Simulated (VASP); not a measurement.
# BaMg2Sb2 (P-3m1) in VASP: notebook, part 2 of 2

VASP 6.6.1. The steps go on from the part before.

## Step 4: Single point, r2SCAN

POSCAR

```
BaMg2Sb2
1.0
    4.2677430167      0.0000000000      0.0000000000
   -2.1338715084      3.6959738693      0.0000000000
    0.0000000000      0.0000000000      7.2025997821
Ba Mg Sb
1 2 2
Direct
    0.0000000000      0.0000000000      0.0000000000
    0.3333333333      0.6666666667      0.6238621062
    0.6666666667      0.3333333333      0.3761378938
    0.3333333333      0.6666666667      0.2587267110
    0.6666666667      0.3333333333      0.7412732890
```

INCAR.step1

```
ALGO     = Normal         # electronic algorithm
EDIFF    = 1E-5           # SCF threshold, eV
ENCUT    = 920            # plane-wave cutoff, eV
GGA      = PE             # functional
GGA_COMPAT= F            
ISMEAR   = 0              # smearing method
LASPH    = T              # aspherical terms in the spheres
LCHARG   = F              # write CHGCAR
LREAL    = F              # projectors in reciprocal space
LWAVE    = T              # write WAVECAR
NBANDS   = 38             # bands
NELM     = 120            # most SCF steps
PREC     = Accurate       # precision mode
SIGMA    = 0.02           # smearing width, eV
```

INCAR.step2

```
ALGO     = Normal         # electronic algorithm
EDIFF    = 1E-6           # SCF threshold, eV
ENCUT    = 920            # plane-wave cutoff, eV
GGA_COMPAT= F            
ISIF     = 2              # what is computed and relaxed
ISMEAR   = 0              # smearing method
ISTART   = 1            
LASPH    = T              # aspherical terms in the spheres
LCHARG   = T              # write CHGCAR
LELF     = T              # ELF
LMIXTAU  = T            
LREAL    = F              # projectors in reciprocal space
LVHAR    = T            
LWAVE    = F              # write WAVECAR
METAGGA  = R2SCAN         # meta-GGA
NBANDS   = 38             # bands
NELM     = 120            # most SCF steps
PREC     = Accurate       # precision mode
SIGMA    = 0.02           # smearing width, eV
```

KPOINTS

```
k-points
0
Gamma
  6 6 4
```

Potentials or basis: VASP PAW PBE potentials, release 64 (Ba_sv, Mg_sv, Sb_d_GW).

Launch:

```
$ cat potpaw_PBE.64/Ba_sv/POTCAR potpaw_PBE.64/Mg_sv/POTCAR potpaw_PBE.64/Sb_d_GW/POTCAR > POTCAR
$ cp INCAR.step1 INCAR
$ mpirun -np 1 vasp_std > vasp.out
$ cp INCAR.step2 INCAR
$ mpirun -np 1 vasp_std > vasp.out
```

OUTCAR:

```text
EDIFF = 1E-6
   ENCUT = 920
   ISIF = 2
   ISMEAR = 0
   ISTART = 1
   LASPH = T
   LREAL = F
   METAGGA = R2SCAN
   NELM = 120
   PREC = Accurate

 ion  position               nearest neighbor table
   1  0.000  0.000  0.000-   4 3.09   5 3.09   5 3.09   4 3.09   5 3.09   4 3.09
   2  0.333  0.667  0.624-   5 2.61   5 2.61   5 2.61   4 2.63
   3  0.667  0.333  0.376-   4 2.61   4 2.61   4 2.61   5 2.63
   4  0.333  0.667  0.259-   3 2.61   3 2.61   3 2.61   2 2.63   1 3.09   1 3.09   1 3.09
   5  0.667  0.333  0.741-   2 2.61   2 2.61   2 2.61   3 2.63   1 3.09   1 3.09   1 3.09

  LATTYP: Found a hexagonal cell.
 ALAT       =     4.2677430167
 C/A-ratio  =     1.6876835728

  Lattice vectors:

 A1 = (   4.2677430167,   0.0000000000,   0.0000000000)
 A2 = (  -2.1338715084,   3.6959738693,   0.0000000000)
 A3 = (   0.0000000000,   0.0000000000,   7.2025997821)

Analysis of symmetry for initial positions (statically):
=====================================================================
 Subroutine PRICEL returns:
 Original cell was already a primitive cell.
[... 174 lines left out ...]

 E-fermi :   5.3090     XC(G=0): -10.8765

 val. band max:        5.0089111636   @ k =   0.0000   0.0000   0.0000
 cond. band min:       5.6119526791   @ k =   0.5000   0.0000   0.0000
 fundamental gap:      0.6030415155
 Fermi energy:         5.3090082030

 k-point     1 :       0.0000    0.0000    0.0000
  band No.  band energies     occupation
      1     -73.4172      2.00000
      2     -73.4140      2.00000
      3     -38.5430      2.00000
      4     -38.5391      2.00000
      5     -38.5391      2.00000
      6     -38.5294      2.00000
[... 973 lines left out ...]
     37      12.0011      0.00000
     38      12.1747      0.00000

------------------------ aborting loop because EDIFF is reached ----------------------------------------

  FORCE on cell =-STRESS in cart. coord.  units (eV):
  Direction    XX          YY          ZZ          XY          YZ          ZX
  --------------------------------------------------------------------------------------
  -------------------------------------------------------------------------------------
  Total       21.9296831     21.9296831     21.8430617     -0.0000000      0.0000000     -0.0000000
  in kB      309.2619584    309.2619584    308.0403855     -0.0000000      0.0000000     -0.0000000
  external PRESSURE =     308.8547675 kB  Pullay stress =       0.0000000 kB

 VOLUME and BASIS-vectors are now :
 -----------------------------------------------------------------------------
  energy-cutoff  :      920.00
  volume of cell :      113.61
      direct lattice vectors                 reciprocal lattice vectors
     4.267743017  0.000000000  0.000000000     0.234315889  0.135282342  0.000000000
    -2.133871508  3.695973869  0.000000000     0.000000000  0.270564683  0.000000000
     0.000000000  0.000000000  7.202599782     0.000000000  0.000000000  0.138838757

 POSITION                                       TOTAL-FORCE (eV/Angst)
 -----------------------------------------------------------------------------------
      0.00000      0.00000      0.00000        -0.000000      0.000000      0.000000
     -0.00000      2.46398      4.49343         0.000000     -0.000000      0.029895
      2.13387      1.23199      2.70917        -0.000000      0.000000     -0.029895
     -0.00000      2.46398      1.86350        -0.000000      0.000000      0.119248
      2.13387      1.23199      5.33909         0.000000      0.000000     -0.119248
 -----------------------------------------------------------------------------------
    total drift:                               -0.000000      0.000000      0.000000

  FREE ENERGIE OF THE ION-ELECTRON SYSTEM (eV)
  ---------------------------------------------------
  free  energy   TOTEN  =       -87.4786784658 eV

  energy  without entropy=      -87.4786784658  energy(sigma->0) =      -87.47867847
```

OUTCAR.step1:

```text
EDIFF = 1E-5
   ENCUT = 920
   GGA = PE
   ISMEAR = 0
[... 1214 lines left out ...]
     -0.00000      2.46398      4.49343        -0.000000      0.000000      0.034809
      2.13387      1.23199      2.70917         0.000000     -0.000000     -0.034809
     -0.00000      2.46398      1.86350        -0.000000      0.000000     -0.105664
      2.13387      1.23199      5.33909         0.000000     -0.000000      0.105664
 -----------------------------------------------------------------------------------
    total drift:                               -0.000000      0.000000      0.000000

  FREE ENERGIE OF THE ION-ELECTRON SYSTEM (eV)
  ---------------------------------------------------
  free  energy   TOTEN  =       -13.6497713819 eV

  energy  without entropy=      -13.6497713819  energy(sigma->0) =      -13.64977138
```

Run time: 20 min. Hardware: 1 thread of Intel Xeon Platinum 8259CL at 2.50GHz (Skylake/Cascade Lake), shared host; peak memory 0.56 GiB.

Results:

```yaml
Free_energy: -87.4787 eV
Pressure: 30.9 GPa
Largest_force: 0.119 eV/Å
Band_gap_on_the_k_mesh: 0.60 eV (least direct gap 1.19 eV)
```

Forces in eV/Å, atoms in the order of the input:
```
Ba   0.000  0.000  0.000
Mg   0.000  0.000  0.030
Mg   0.000  0.000 -0.030
Sb   0.000  0.000  0.119
Sb   0.000  0.000 -0.119
```

Levels at points of the mesh, in eV from the valence-band top:
```
           k point  band 27  band 28  band 29  band 30  band 31  band 32  band 33  band 34
(0.00, 0.00, 0.00)    -1.69    -0.06    -0.06     0.00     1.96     2.91     2.91     2.93
(0.50, 0.00, 0.00)    -2.44    -1.79    -1.75    -1.66     0.60     3.57     4.12     5.08
(0.00, 0.00, 0.50)    -1.33    -1.33    -0.74    -0.74     2.55     2.57     2.57     3.54
(0.50, 0.00, 0.50)    -2.78    -2.54    -0.62    -0.56     0.63     1.90     3.89     4.30
```

Caveat: the cell stands under pressure; semilocal functionals underestimate gaps, and a narrow one can read as zero; the PAW data sets were made with another functional, which shifts forces and pressure a little; spin-orbit coupling is left out, which moves the levels of the heavy elements.

## Step 5: Single point, r2SCAN (28.65 Å³/atom)

This run uses another cell than the first one, of 28.65 Å³/atom.

POSCAR

```
BaMg2Sb2
1.0
    4.5961258110      0.0000000000      0.0000000000
   -2.2980629055      3.9803617113      0.0000000000
    0.0000000000      0.0000000000      7.8311055898
Ba Mg Sb
1 2 2
Direct
    0.0000000000      0.0000000000      0.0000000000
    0.3333333333      0.6666666667      0.6239493957
    0.6666666667      0.3333333333      0.3760506043
    0.3333333333      0.6666666667      0.2652785156
    0.6666666667      0.3333333333      0.7347214844
```

INCAR.step1

```
SYSTEM = BaMg2Sb2
PREC = Accurate
ENCUT = 920
ISMEAR = 0
SIGMA = 0.02
LREAL = .False.
LASPH = .True.
NELM = 120
NBANDS = 38
GGA = PE
ALGO = Normal
EDIFF = 1E-5
LWAVE = .True.
LCHARG = .False.
GGA_COMPAT = .False.
```

INCAR.step2

```
SYSTEM = BaMg2Sb2
PREC = Accurate
ENCUT = 920
EDIFF = 1E-6
ISMEAR = 0
SIGMA = 0.02
LREAL = .False.
LASPH = .True.
NELM = 120
ALGO = Normal
ISIF = 2
LWAVE = .False.
LCHARG = .False.
METAGGA = R2SCAN
LMIXTAU = .True.
NBANDS = 38
ISTART = 1
GGA_COMPAT = .False.
```

KPOINTS

```
regular mesh
0
Gamma
  6 6 4
  0 0 0
```

Launch:

```
$ cat potpaw_PBE.64/Ba_sv/POTCAR potpaw_PBE.64/Mg_sv/POTCAR potpaw_PBE.64/Sb_d_GW/POTCAR > POTCAR
$ cp INCAR.step1 INCAR
$ mpirun -np 1 vasp_std > vasp.out
$ cp INCAR.step2 INCAR
$ mpirun -np 1 vasp_std > vasp.out
```

Wall time 16 min (1 thread of AMD EPYC 9R45 (Zen 5), shared host); peak memory 0.69 GiB.

Results (log left out):

| Property | Result |
| --- | --- |
| Free energy | -90.6239 eV |
| Pressure | 7.0 GPa |
| Largest force | 0.050 eV/Å |
| Band gap on the k mesh | 1.03 eV (least direct gap 1.79 eV) |

Forces in eV/Å, atoms in the order of the input:
```
Ba   0.000  0.000  0.000
Mg   0.000  0.000  0.001
Mg   0.000  0.000 -0.001
Sb   0.000  0.000  0.050
Sb   0.000  0.000 -0.050
```

Levels at points of the mesh, in eV from the valence-band top:
| k point | band 27 | band 28 | band 29 | band 30 | band 31 | band 32 | band 33 | band 34 |
| --- | --- | --- | --- | --- | --- | --- | --- | --- |
| (0.00, 0.00, 0.00) | -1.16 | -0.04 | 0.00 | 0.00 | 2.12 | 2.41 | 3.09 | 3.09 |
| (0.50, 0.00, 0.00) | -1.77 | -1.67 | -1.48 | -1.23 | 1.03 | 3.31 | 3.76 | 4.59 |
| (0.00, 0.00, 0.50) | -0.79 | -0.79 | -0.59 | -0.59 | 2.18 | 2.83 | 2.83 | 3.18 |
| (0.50, 0.00, 0.50) | -2.11 | -1.90 | -0.63 | -0.59 | 1.19 | 2.09 | 3.59 | 3.69 |

Caveat: the cell stands under pressure; the PAW data sets were made with another functional, which shifts forces and pressure a little; spin-orbit coupling is left out, which moves the levels of the heavy elements. A k mesh can miss the band edges.

## Step 6: Single point, r2SCAN

This run uses another cell than the first one, of 30.49 Å³/atom.

POSCAR

```
BaMg2Sb2
1.0
    4.6894000279      0.0000000000      0.0000000000
   -2.3447000140      4.0611395527      0.0000000000
    0.0000000000      0.0000000000      8.0045300087
Ba Mg Sb
1 2 2
Direct
    0.0000000000      0.0000000000      0.0000000000
    0.3333333333      0.6666666667      0.6236802994
    0.6666666667      0.3333333333      0.3763197006
    0.3333333333      0.6666666667      0.2671537855
    0.6666666667      0.3333333333      0.7328462145
```

INCAR.step1

```
  PREC = Accurate
  ENCUT = 920
  ISMEAR = 0
  SIGMA = 0.02
  LREAL = F
  LASPH = T
  NELM = 120
  NBANDS = 38
  GGA = PE
  ALGO = Normal
  EDIFF = 1E-5
  LWAVE = T
  LCHARG = F
  GGA_COMPAT = F
```

INCAR.step2

```
  PREC = Accurate
  ENCUT = 920
  EDIFF = 1E-6
  ISMEAR = 0
  SIGMA = 0.02
  LREAL = F
  LASPH = T
  NELM = 120
  ALGO = Normal
  ISIF = 2
  LWAVE = F
  LCHARG = F
  METAGGA = R2SCAN
  LMIXTAU = T
  NBANDS = 38
  ISTART = 1
  GGA_COMPAT = F
```

KPOINTS

```
Automatic mesh
0
Gamma
  6 6 4
```

Potentials or basis: VASP PAW PBE potentials, release 64 (Ba_sv, Mg_sv, Sb_d_GW).

Launch:

```
$ cat potpaw_PBE.64/Ba_sv/POTCAR potpaw_PBE.64/Mg_sv/POTCAR potpaw_PBE.64/Sb_d_GW/POTCAR > POTCAR
$ cp INCAR.step1 INCAR
$ mpirun -np 1 vasp_std > vasp.out
$ cp INCAR.step2 INCAR
$ mpirun -np 1 vasp_std > vasp.out
```

Run time: 27 min. Hardware: 1 thread of Intel Xeon Platinum 8559C (Emerald Rapids), shared host; peak memory 0.72 GiB.

It converged, with:

```
Free energy            : -90.9153 eV
Pressure               : 3.2 GPa
Largest force          : 0.041 eV/Å
Band gap on the k mesh : 1.10 eV (least direct gap 1.88 eV)
```

Forces on the atoms (eV/Å):
```
Ba   0.000  0.000  0.000
Mg   0.000  0.000  0.001
Mg   0.000  0.000 -0.001
Sb   0.000  0.000  0.041
Sb   0.000  0.000 -0.041
```

Levels at points of the mesh, in eV from the valence-band top:
| k point | band 26 | band 27 | band 28 | band 29 | band 30 | band 31 | band 32 | band 33 | band 34 | band 35 |
| --- | --- | --- | --- | --- | --- | --- | --- | --- | --- | --- |
| (0.00, 0.00, 0.00) | -1.06 | -1.06 | -0.06 | 0.00 | 0.00 | 2.08 | 2.24 | 2.82 | 3.08 | 3.08 |
| (0.50, 0.00, 0.00) | -3.06 | -1.65 | -1.64 | -1.42 | -1.12 | 1.10 | 3.22 | 3.62 | 4.44 | 5.09 |
| (0.00, 0.00, 0.50) | -1.80 | -0.70 | -0.70 | -0.57 | -0.57 | 2.05 | 2.84 | 2.84 | 3.01 | 4.22 |
| (0.50, 0.00, 0.50) | -3.51 | -1.97 | -1.78 | -0.64 | -0.58 | 1.29 | 2.10 | 3.35 | 3.53 | 3.77 |

Caveat: the cell stands under pressure; the PAW data sets were made with another functional, which shifts forces and pressure a little; spin-orbit coupling is left out, which moves the levels of the heavy elements.

## Step 7: The runs side by side

```tsv
cell	gap on the mesh (eV)	pressure (GPa)	largest force (eV/Å)
a = 4.268, b = 4.268, c = 7.203 Å, angles 90.0, 90.0, 120.0°, 5 atoms, atomic positions A	0.60	30.9	0.12
a = 4.082, b = 4.082, c = 6.700 Å, angles 90.0, 90.0, 120.0°, 5 atoms, atomic positions B	none	61.4	0.20
a = 4.596, b = 4.596, c = 7.831 Å, angles 90.0, 90.0, 120.0°, 5 atoms, atomic positions C	1.03	7.0	0.05
a = 4.689, b = 4.689, c = 8.005 Å, angles 90.0, 90.0, 120.0°, 5 atoms, atomic positions D	1.10	3.2	0.04
```

Alike in all rows: task single point; level r2SCAN; potentials or basis VASP PAW PBE potentials, release 64 (Ba_sv, Mg_sv, Sb_d_GW); no spin polarisation; k mesh 6 × 6 × 4; cutoff (eV) 920; smearing gaussian 0.02 eV.

Caveats: the cell stands under pressure; the PAW data sets were made with another functional, which shifts forces and pressure a little; spin-orbit coupling is left out, which moves the levels of the heavy elements; semilocal functionals underestimate gaps, and a narrow one can read as zero (at least some runs).

Total energies depend on the potentials used, so only differences within one code and one set of settings carry meaning.

The gap in the log of VASP goes by the Fermi energy; the results here count the filled bands.